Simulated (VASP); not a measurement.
# SrSO4 (F-43m) in VASP: a series of runs

SrSO4 is run at these levels: PBEsol; tasks: single point, relaxation of cell and atoms.

Program: VASP 6.6.1. These are calculated values, not measurements. Logs are shortened: lines on timing, memory, paths and dates and some standing lists are left out, and cuts for length are marked.

**1. The cell of the first run**

It takes space group F-43m (No. 216, cubic). The conventional cell has a = 7.117 Å, b = 7.117 Å, c = 7.117 Å, α = 90.00°, β = 90.00°, γ = 90.00°. Sr (site symmetry -43m) has 12 O at 2.96 Å and 6 S at 3.56 Å within 3.9 Å. Within 2.0 Å of S (site symmetry -43m) lie 4 O at 1.48 Å. Within 2.0 Å of O (site symmetry 3m) lie 1 S at 1.48 Å.

**2. Single point, PBEsol**

Input file INCAR:

```
PREC     = Accurate       # precision mode
ENCUT    = 600            # plane-wave cutoff, eV
EDIFF    = 1E-6           # SCF threshold, eV
ISMEAR   = 0              # smearing method
SIGMA    = 0.01           # smearing width, eV
LREAL    = False          # projectors in reciprocal space
LASPH    = True           # aspherical terms in the spheres
NELM     = 120            # most SCF steps
ALGO     = Normal         # electronic algorithm
ISIF     = 2              # what is computed and relaxed
LWAVE    = False          # write WAVECAR
LCHARG   = False          # write CHGCAR
GGA      = PS             # functional
NBANDS   = 29             # bands
GGA_COMPAT= False
```

Input file KPOINTS:

```
regular mesh
0
Gamma
  4 4 4
```

Input file POSCAR:

```
SrSO4
1.0
    0.0000000000      3.5585559710      3.5585559710
    3.5585559710      0.0000000000      3.5585559710
    3.5585559710      3.5585559710      0.0000000000
Sr S O
1 1 4
Direct
    0.5000000000      0.5000000000      0.5000000000
    0.0000000000      0.0000000000      0.0000000000
    0.1204119880      0.6387640360      0.1204119880
    0.1204119880      0.1204119880      0.1204119880
    0.6387640360      0.1204119880      0.1204119880
    0.1204119880      0.1204119880      0.6387640360
```

Potentials or basis: VASP PAW PBE potentials, release 64 (Sr_sv, S, O).

The run is started by

```console
cat potpaw_PBE.64/Sr_sv/POTCAR potpaw_PBE.64/S/POTCAR potpaw_PBE.64/O/POTCAR > POTCAR
mpirun -np 1 vasp_std > vasp.out
```

OUTCAR:

```text
PREC = Accurate
   ENCUT = 600
   EDIFF = 1E-6
   ISMEAR = 0
   LREAL = False
   LASPH = True
   NELM = 120
   ISIF = 2
   GGA = PS

 ion  position               nearest neighbor table
   1  0.500  0.500  0.500-   3 2.96   4 2.96   6 2.96   4 2.96   5 2.96   6 2.96   3 2.96   4 2.96
                             5 2.96   3 2.96   5 2.96   6 2.96   2 3.56   2 3.56   2 3.56   2 3.56
   2  0.000  0.000  0.000-   3 1.48   4 1.48   5 1.48   6 1.48   1 3.56   1 3.56   1 3.56   1 3.56
                             1 3.56   1 3.56
   3  0.120  0.639  0.120-   2 1.48   1 2.96   1 2.96   1 2.96
   4  0.120  0.120  0.120-   2 1.48   1 2.96   1 2.96   1 2.96
   5  0.639  0.120  0.120-   2 1.48   1 2.96   1 2.96   1 2.96
   6  0.120  0.120  0.639-   2 1.48   1 2.96   1 2.96   1 2.96

  LATTYP: Found a face centered cubic cell.
 ALAT       =     7.1171119420

  Lattice vectors:

 A1 = (   0.0000000000,   3.5585559710,   3.5585559710)
 A2 = (   3.5585559710,   0.0000000000,   3.5585559710)
 A3 = (   3.5585559710,   3.5585559710,   0.0000000000)

Analysis of symmetry for initial positions (statically):
=====================================================================
 Subroutine PRICEL returns:
 Original cell was already a primitive cell.

 Routine SETGRP: Setting up the symmetry group for a
 face centered cubic supercell.

 Subroutine GETGRP returns: Found 24 space group operations
 (whereof 24 operations were pure point group operations)
 out of a pool of 48 trial point group operations.

The static configuration has the point symmetry T_d .

Analysis of symmetry for dynamics (positions and initial velocities):
=====================================================================
 Subroutine PRICEL returns:
 Original cell was already a primitive cell.

 Routine SETGRP: Setting up the symmetry group for a
 face centered cubic supercell.

 Subroutine GETGRP returns: Found 24 space group operations
 (whereof 24 operations were pure point group operations)
 out of a pool of 48 trial point group operations.

The dynamic configuration has the point symmetry T_d .

 Subroutine INISYM returns: Found 24 space group operations
 (whereof 24 operations are pure point group operations),
 and found     1 'primitive' translations

----------------------------------------------------------------------------------------

                                     Primitive cell

  volume of cell :      90.1263

  direct lattice vectors                    reciprocal lattice vectors
     0.000000000  3.558555971  3.558555971    -0.140506431  0.140506431  0.140506431
     3.558555971  0.000000000  3.558555971     0.140506431 -0.140506431  0.140506431
     3.558555971  3.558555971  0.000000000     0.140506431  0.140506431 -0.140506431

  length of vectors
     5.032558117  5.032558117  5.032558117     0.243364278  0.243364278  0.243364278

  position of ions in fractional coordinates (direct lattice)
     0.500000000  0.500000000  0.500000000
     0.000000000  0.000000000  0.000000000
     0.120411988  0.638764036  0.120411988
     0.120411988  0.120411988  0.120411988
     0.638764036  0.120411988  0.120411988
     0.120411988  0.120411988  0.638764036

  ion indices of the primitive-cell ions
   primitive index   ion index
                 1           1
                 2           2
                 3           3
                 4           4
                 5           5
                 6           6

----------------------------------------------------------------------------------------

 KPOINTS: regular mesh

Automatic generation of k-mesh.
 Grid dimensions read from file:
 generate k-points for:    4    4    4

 Generating k-lattice:

  Cartesian coordinates                     Fractional coordinates (reciprocal lattice)
    -0.035126608  0.035126608  0.035126608     0.250000000  0.000000000  0.000000000
     0.035126608 -0.035126608  0.035126608     0.000000000  0.250000000  0.000000000
     0.035126608  0.035126608 -0.035126608     0.000000000  0.000000000  0.250000000

  Length of vectors
     0.060841069  0.060841069  0.060841069

  Shift w.r.t. Gamma in fractional coordinates (k-lattice)
     0.000000000  0.000000000  0.000000000

 Subroutine IBZKPT returns following result:
 ===========================================

 Found      8 irreducible k-points:

 Following reciprocal coordinates:
            Coordinates               Weight
  0.000000  0.000000  0.000000      1.000000
  0.250000  0.000000  0.000000      8.000000
  0.500000  0.000000  0.000000      4.000000
  0.250000  0.250000  0.000000      6.000000
  0.500000  0.250000  0.000000     24.000000
 -0.250000  0.250000  0.000000     12.000000
  0.500000  0.500000  0.000000      3.000000
 -0.250000  0.500000  0.250000      6.000000
   k-points           NKPTS =      8   k-points in BZ     NKDIM =      8   number of bands    NBANDS=     29
   number of dos      NEDOS =    301   number of ions     NIONS =      6
   total plane-waves  NPLWV =  64000
   dimension x,y,z NGX =    40 NGY =   40 NGZ =   40
   dimension x,y,z NGXF=    80 NGYF=   80 NGZF=   80
   ions per type =               1   1   4
   NGX,Y,Z   is equivalent  to a cutoff of  13.21, 13.21, 13.21 a.u.
   NGXF,Y,Z  is equivalent  to a cutoff of  26.43, 26.43, 26.43 a.u.
 SYSTEM =  unknown system
   PREC   = accura    normal or accurate (medium, high low for compatibility)
   ISTART =      0    job   : 0-new  1-cont  2-samecut
   ICHARG =      2    charge: 1-file 2-atom 10-const
   ISPIN  =      1    spin polarized calculation?
   LNONCOLLINEAR =      F non collinear calculations
   LSORBIT =      F    spin-orbit coupling
   LASPH  =      T    aspherical Exc in radial PAW
   ENCUT  =  600.0 eV  44.10 Ry    6.64 a.u.  10.05 10.05 10.05*2*pi/ulx,y,z
   NELM   =    120;   NELMIN=  2; NELMDL= -5     # of ELM steps
   EDIFF  = 0.1E-05   stopping-criterion for ELM
   LREAL  =      F    real-space projection
   EDIFFG = 0.1E-04   stopping-criterion for IOM
   NSW    =      0    number of steps for IOM
   IBRION =     -1    ionic relax: 0-MD 1-quasi-New 2-CG
   NFREE  =      0    steps in history (QN), initial steepest desc. (CG)
   ISIF   =      2    stress and relaxation
   ISYM   =      2    0-nonsym 1-usesym 2-fastsym
   POTIM  = 0.5000    time-step for ionic-motion
   TEBEG  =    0.0;   TEEND  =   0.0 temperature during run
   PSTRESS=    0.0 pullay stress
   NELECT =      40.0000    total number of electrons
   NUPDOWN=      -1.0000    fix difference up-down
   EMIN   =  10.00;   EMAX   =-10.00  energy-range for DOS
   EFERMI =   0.00;   METHOD = LEGACY
   ISMEAR =     0;   SIGMA  =   0.01  broadening in eV -4-tet -1-fermi 0-gaus
   EFERMI_NEDOS =   21; number of points for ismear=-14 and -15
   IALGO  =     38    algorithm
   IMIX   =      4    mixing-type and parameters
     AMIX     =   0.40;   BMIX     =  1.00
     AMIX_MAG =   1.60;   BMIX_MAG =  1.00
  volume/ion in A,a.u.               =      15.02       101.37
  Fermi-wavevector in a.u.,A,eV,Ry     =   1.248756  2.359807 21.216821  1.559392
  Thomas-Fermi vector in A             =   2.382828
   LORBIT       =      0    0 simple, 1 ext, 2 COOP (PROOUT), +10 PAW based schemes
   GGA     = PS    functional components
   LHFCALC =     F    Hartree Fock is set to
   AEXX    =    0.0000 exact exchange contribution
   IVDW    =     0    specifies the selected vdW correction
   LEPSILON=     F    determine dielectric tensor
   LRPA    =     F    only Hartree local field effects (RPA)
 non-spin polarized calculation
 Gauss-broadening in eV      SIGMA  =   0.01
  energy-cutoff  :      600.00
  volume of cell :       90.13
 maximum number of plane-waves:      3028
   NGX = 21   NGY = 21   NGZ = 21

 number of electron      39.9999998 magnetization

 Free energy of the ion-electron system (eV)
  ---------------------------------------------------
  ext. energy  EPLUGINS =         0.00000000
  ---------------------------------------------------
  free energy    TOTEN  =       -39.47353958 eV

  energy without entropy =      -39.47353958  energy(sigma->0) =      -39.47353958

 E-fermi :   1.4105     XC(G=0):  -9.2767

 val. band max:        1.3493751784   @ k =   0.5000   0.0000   0.0000
 cond. band min:       5.2489143520   @ k =   0.0000   0.0000   0.0000
 fundamental gap:      3.8995391736
 Fermi energy:         1.4105289167

 k-point     1 :       0.0000    0.0000    0.0000
  band No.  band energies     occupation
      1     -32.4443      2.00000
      2     -21.7933      2.00000
      3     -17.2881      2.00000
      4     -17.2881      2.00000
      5     -17.2881      2.00000
      6     -14.3707      2.00000
[... 21 lines left out ...]
     28       9.9917      0.00000
     29       9.9917      0.00000

 k-point     2 :       0.2500    0.0000    0.0000
  band No.  band energies     occupation
      1     -32.4430      2.00000
      2     -21.7666      2.00000
      3     -17.4024      2.00000
      4     -17.2921      2.00000
      5     -17.2921      2.00000
      6     -14.3817      2.00000
[... 21 lines left out ...]
     28      10.4521      0.00000
     29      10.5477      0.00000

 k-point     3 :       0.5000    0.0000    0.0000
  band No.  band energies     occupation
      1     -32.4418      2.00000
      2     -21.7389      2.00000
      3     -17.5147      2.00000
      4     -17.2962      2.00000
      5     -17.2962      2.00000
      6     -14.3927      2.00000
[... 21 lines left out ...]
     28      11.1084      0.00000
     29      11.1093      0.00000

 k-point     4 :       0.2500    0.2500    0.0000
  band No.  band energies     occupation
      1     -32.4426      2.00000
      2     -21.7532      2.00000
      3     -17.4334      2.00000
      4     -17.3127      2.00000
      5     -17.3127      2.00000
      6     -14.3793      2.00000
[... 21 lines left out ...]
     28      10.5132      0.00000
     29      10.7803      0.00000

 k-point     5 :       0.5000    0.2500    0.0000
  band No.  band energies     occupation
      1     -32.4414      2.00000
      2     -21.7206      2.00000
      3     -17.5722      2.00000
      4     -17.3178      2.00000
      5     -17.3171      2.00000
      6     -14.3772      2.00000
[... 21 lines left out ...]
     28      10.7129      0.00000
     29      11.1877      0.00000

 k-point     6 :      -0.2500    0.2500    0.0000
  band No.  band energies     occupation
      1     -32.4418      2.00000
      2     -21.7345      2.00000
      3     -17.5255      2.00000
      4     -17.3153      2.00000
      5     -17.2965      2.00000
      6     -14.3916      2.00000
[... 21 lines left out ...]
     28      10.8344      0.00000
     29      10.9071      0.00000

 k-point     7 :       0.5000    0.5000    0.0000
  band No.  band energies     occupation
      1     -32.4410      2.00000
      2     -21.7021      2.00000
      3     -17.6300      2.00000
      4     -17.3376      2.00000
      5     -17.3376      2.00000
      6     -14.3456      2.00000
[... 21 lines left out ...]
     28      11.1430      0.00000
     29      11.1587      0.00000

 k-point     8 :      -0.2500    0.5000    0.2500
  band No.  band energies     occupation
      1     -32.4410      2.00000
      2     -21.7064      2.00000
      3     -17.6266      2.00000
      4     -17.3411      2.00000
      5     -17.3070      2.00000
      6     -14.3893      2.00000
[... 21 lines left out ...]
     28      10.8627      0.00000
     29      11.0803      0.00000

------------------------ aborting loop because EDIFF is reached ----------------------------------------

  FORCE on cell =-STRESS in cart. coord.  units (eV):
  Direction    XX          YY          ZZ          XY          YZ          ZX
  --------------------------------------------------------------------------------------
  -------------------------------------------------------------------------------------
  Total       -0.3564259     -0.3564259     -0.3564259      0.0000000      0.0000000      0.0000000
  in kB       -6.3361939     -6.3361939     -6.3361939      0.0000000      0.0000000      0.0000000
  external PRESSURE =      -6.3361939 kB  Pullay stress =       0.0000000 kB

 VOLUME and BASIS-vectors are now :
 -----------------------------------------------------------------------------
  energy-cutoff  :      600.00
  volume of cell :       90.13
      direct lattice vectors                 reciprocal lattice vectors
     0.000000000  3.558555971  3.558555971    -0.140506431  0.140506431  0.140506431
     3.558555971  0.000000000  3.558555971     0.140506431 -0.140506431  0.140506431
     3.558555971  3.558555971  0.000000000     0.140506431  0.140506431 -0.140506431

 POSITION                                       TOTAL-FORCE (eV/Angst)
 -----------------------------------------------------------------------------------
      3.55856      3.55856      3.55856        -0.000000      0.000000     -0.000000
      0.00000      0.00000      0.00000        -0.000000      0.000000     -0.000000
      2.70157      0.85699      2.70157         0.068869     -0.068869      0.068869
      0.85699      0.85699      0.85699        -0.068869     -0.068869     -0.068869
      0.85699      2.70157      2.70157        -0.068869      0.068869      0.068869
      2.70157      2.70157      0.85699         0.068869      0.068869     -0.068869
 -----------------------------------------------------------------------------------
    total drift:                                0.000000      0.000000      0.000001

  FREE ENERGIE OF THE ION-ELECTRON SYSTEM (eV)
  ---------------------------------------------------
  free  energy   TOTEN  =       -39.4735395832 eV

  energy  without entropy=      -39.4735395832  energy(sigma->0) =      -39.47353958
```

Wall time 43 s (1 thread of Intel Xeon Platinum 8488C (Sapphire Rapids), shared host); peak memory 0.25 GiB.

What came out:

- Free energy: -39.4735 eV
- Pressure: -0.6 GPa
- Largest force: 0.119 eV/Å
- Band gap on the k mesh: 3.90 eV (least direct gap 3.91 eV)

Forces on the atoms (eV/Å):
```
Sr   0.000  0.000  0.000
S    0.000  0.000  0.000
O    0.069 -0.069  0.069
O   -0.069 -0.069 -0.069
O   -0.069  0.069  0.069
O    0.069  0.069 -0.069
```

Levels at points of the mesh, in eV from the valence-band top:
```csv
k point,band 17,band 18,band 19,band 20,band 21,band 22,band 23,band 24
"(0.00, 0.00, 0.00)",-1.73,-0.01,-0.01,-0.01,3.90,6.54,6.54,6.54
"(0.50, 0.00, 0.00)",-2.30,-0.79,-0.79,0.00,5.27,7.11,7.11,7.30
"(0.50, 0.50, 0.00)",-2.57,-0.94,-0.50,-0.50,5.75,6.11,7.08,7.08
```

Caveat: the PAW data sets were made with another functional, which shifts forces and pressure a little. A k mesh can miss the band edges.

**3. Relaxation of cell and atoms, PBEsol**

This run uses another cell than the first one, of 15.70 Å³/atom.

Input file INCAR:

```
  ALGO = Normal
  EDIFF = 1E-7
  EDIFFG = -0.01
  ENCUT = 600
  GGA = PS
  GGA_COMPAT = F
  IBRION = 2
  ISIF = 3
  ISMEAR = 0
  LASPH = T
  LCHARG = F
  LREAL = F
  LWAVE = F
  NELM = 120
  NELMIN = 4
  NSW = 50
  PREC = Accurate
  SIGMA = 0.01
```

Input file KPOINTS:

```
k-points
0
Gamma
  4 4 4
```

Input file POSCAR:

```
SrSO4
1.0
    0.0000000000      3.6115780000      3.6115780000
    3.6115780000      0.0000000000      3.6115780000
    3.6115780000      3.6115780000      0.0000000000
Sr S O
1 1 4
Direct
    0.5000000000      0.5000000000      0.5000000000
    0.0000000000      0.0000000000      0.0000000000
    0.1189430000      0.6431710000      0.1189430000
    0.1189430000      0.1189430000      0.1189430000
    0.6431710000      0.1189430000      0.1189430000
    0.1189430000      0.1189430000      0.6431710000
```

Potentials or basis: VASP PAW PBE potentials, release 64 (Sr_sv, S, O).

The run is started by

```console
cat potpaw_PBE.64/Sr_sv/POTCAR potpaw_PBE.64/S/POTCAR potpaw_PBE.64/O/POTCAR > POTCAR
mpirun -np 1 vasp_std > vasp.out
```

It took 4.6 min on 1 thread of Intel Xeon Platinum 8488C (Sapphire Rapids), shared host; peak memory 0.27 GiB.

The run converged. Its results:

| Property | Result |
| --- | --- |
| Free energy | -39.4837 eV |
| Relaxed volume | 14.94 Å³/atom |
| Relaxed cell | a = 5.024 Å, b = 5.024 Å, c = 5.024 Å, α = 60.00°, β = 60.00°, γ = 60.00° |
| Space group after relaxing (to 0.1 Å) | F-43m (No. 216) |
| Energy gained by relaxing | 6.2 meV/atom |
| Ionic steps | 8 |
| Pressure after relaxing | 0.0 GPa |
| Largest force after relaxing | 0.008 eV/Å |
| Band gap on the k mesh | 3.91 eV (least direct gap 3.92 eV) |

Forces on the atoms (eV/Å):
```
Sr   0.000  0.000  0.000
S    0.000  0.000  0.000
O   -0.005  0.005 -0.005
O    0.005  0.005  0.005
O    0.005 -0.005 -0.005
O   -0.005 -0.005  0.005
```

Step by step:
| step | energy change (eV) | largest force (eV/Å) | pressure (GPa) | volume (Å³) |
| --- | --- | --- | --- | --- |
| 1 | 0.0000 | 0.0925 | -2.66 | 94.22 |
| 2 | 0.0024 | 1.0592 | 2.31 | 90.70 |
| 3 | -0.0150 | 0.4445 | -0.36 | 92.50 |
| 4 | -0.0359 | 0.1195 | -0.04 | 90.21 |
| 5 | -0.0371 | 0.0186 | 0.09 | 89.53 |
| 6 | -0.0371 | 0.0274 | 0.08 | 89.59 |
| 7 | -0.0370 | 0.0417 | -0.24 | 89.79 |
| 8 | -0.0371 | 0.0083 | -0.01 | 89.65 |

Final structure:
```yaml
crystal:
  lattice:
    - [0.00000, 3.55222, 3.55222]
    - [3.55222, 0.00000, 3.55222]
    - [3.55222, 3.55222, 0.00000]
  atoms:
    - { symbol: Sr, position: [0.50000, 0.50000, 0.50000] }
    - { symbol: S, position: [0.00000, 0.00000, 0.00000] }
    - { symbol: O, position: [0.12039, 0.63882, 0.12039] }
    - { symbol: O, position: [0.12039, 0.12039, 0.12039] }
    - { symbol: O, position: [0.63882, 0.12039, 0.12039] }
    - { symbol: O, position: [0.12039, 0.12039, 0.63882] }
```

Levels at points of the mesh, in eV from the valence-band top:
```tsv
k point	band 16	band 17	band 18	band 19	band 20	band 21	band 22	band 23	band 24
(0.00, 0.00, 0.00)	-1.73	-1.73	-0.01	-0.01	-0.01	3.91	6.56	6.56	6.56
(0.50, 0.00, 0.00)	-2.32	-2.32	-0.79	-0.79	0.00	5.27	7.13	7.13	7.33
(0.50, 0.50, 0.00)	-2.59	-2.59	-0.94	-0.50	-0.50	5.75	6.12	7.10	7.10
```

Caveat: the PAW data sets were made with another functional, which shifts forces and pressure a little.
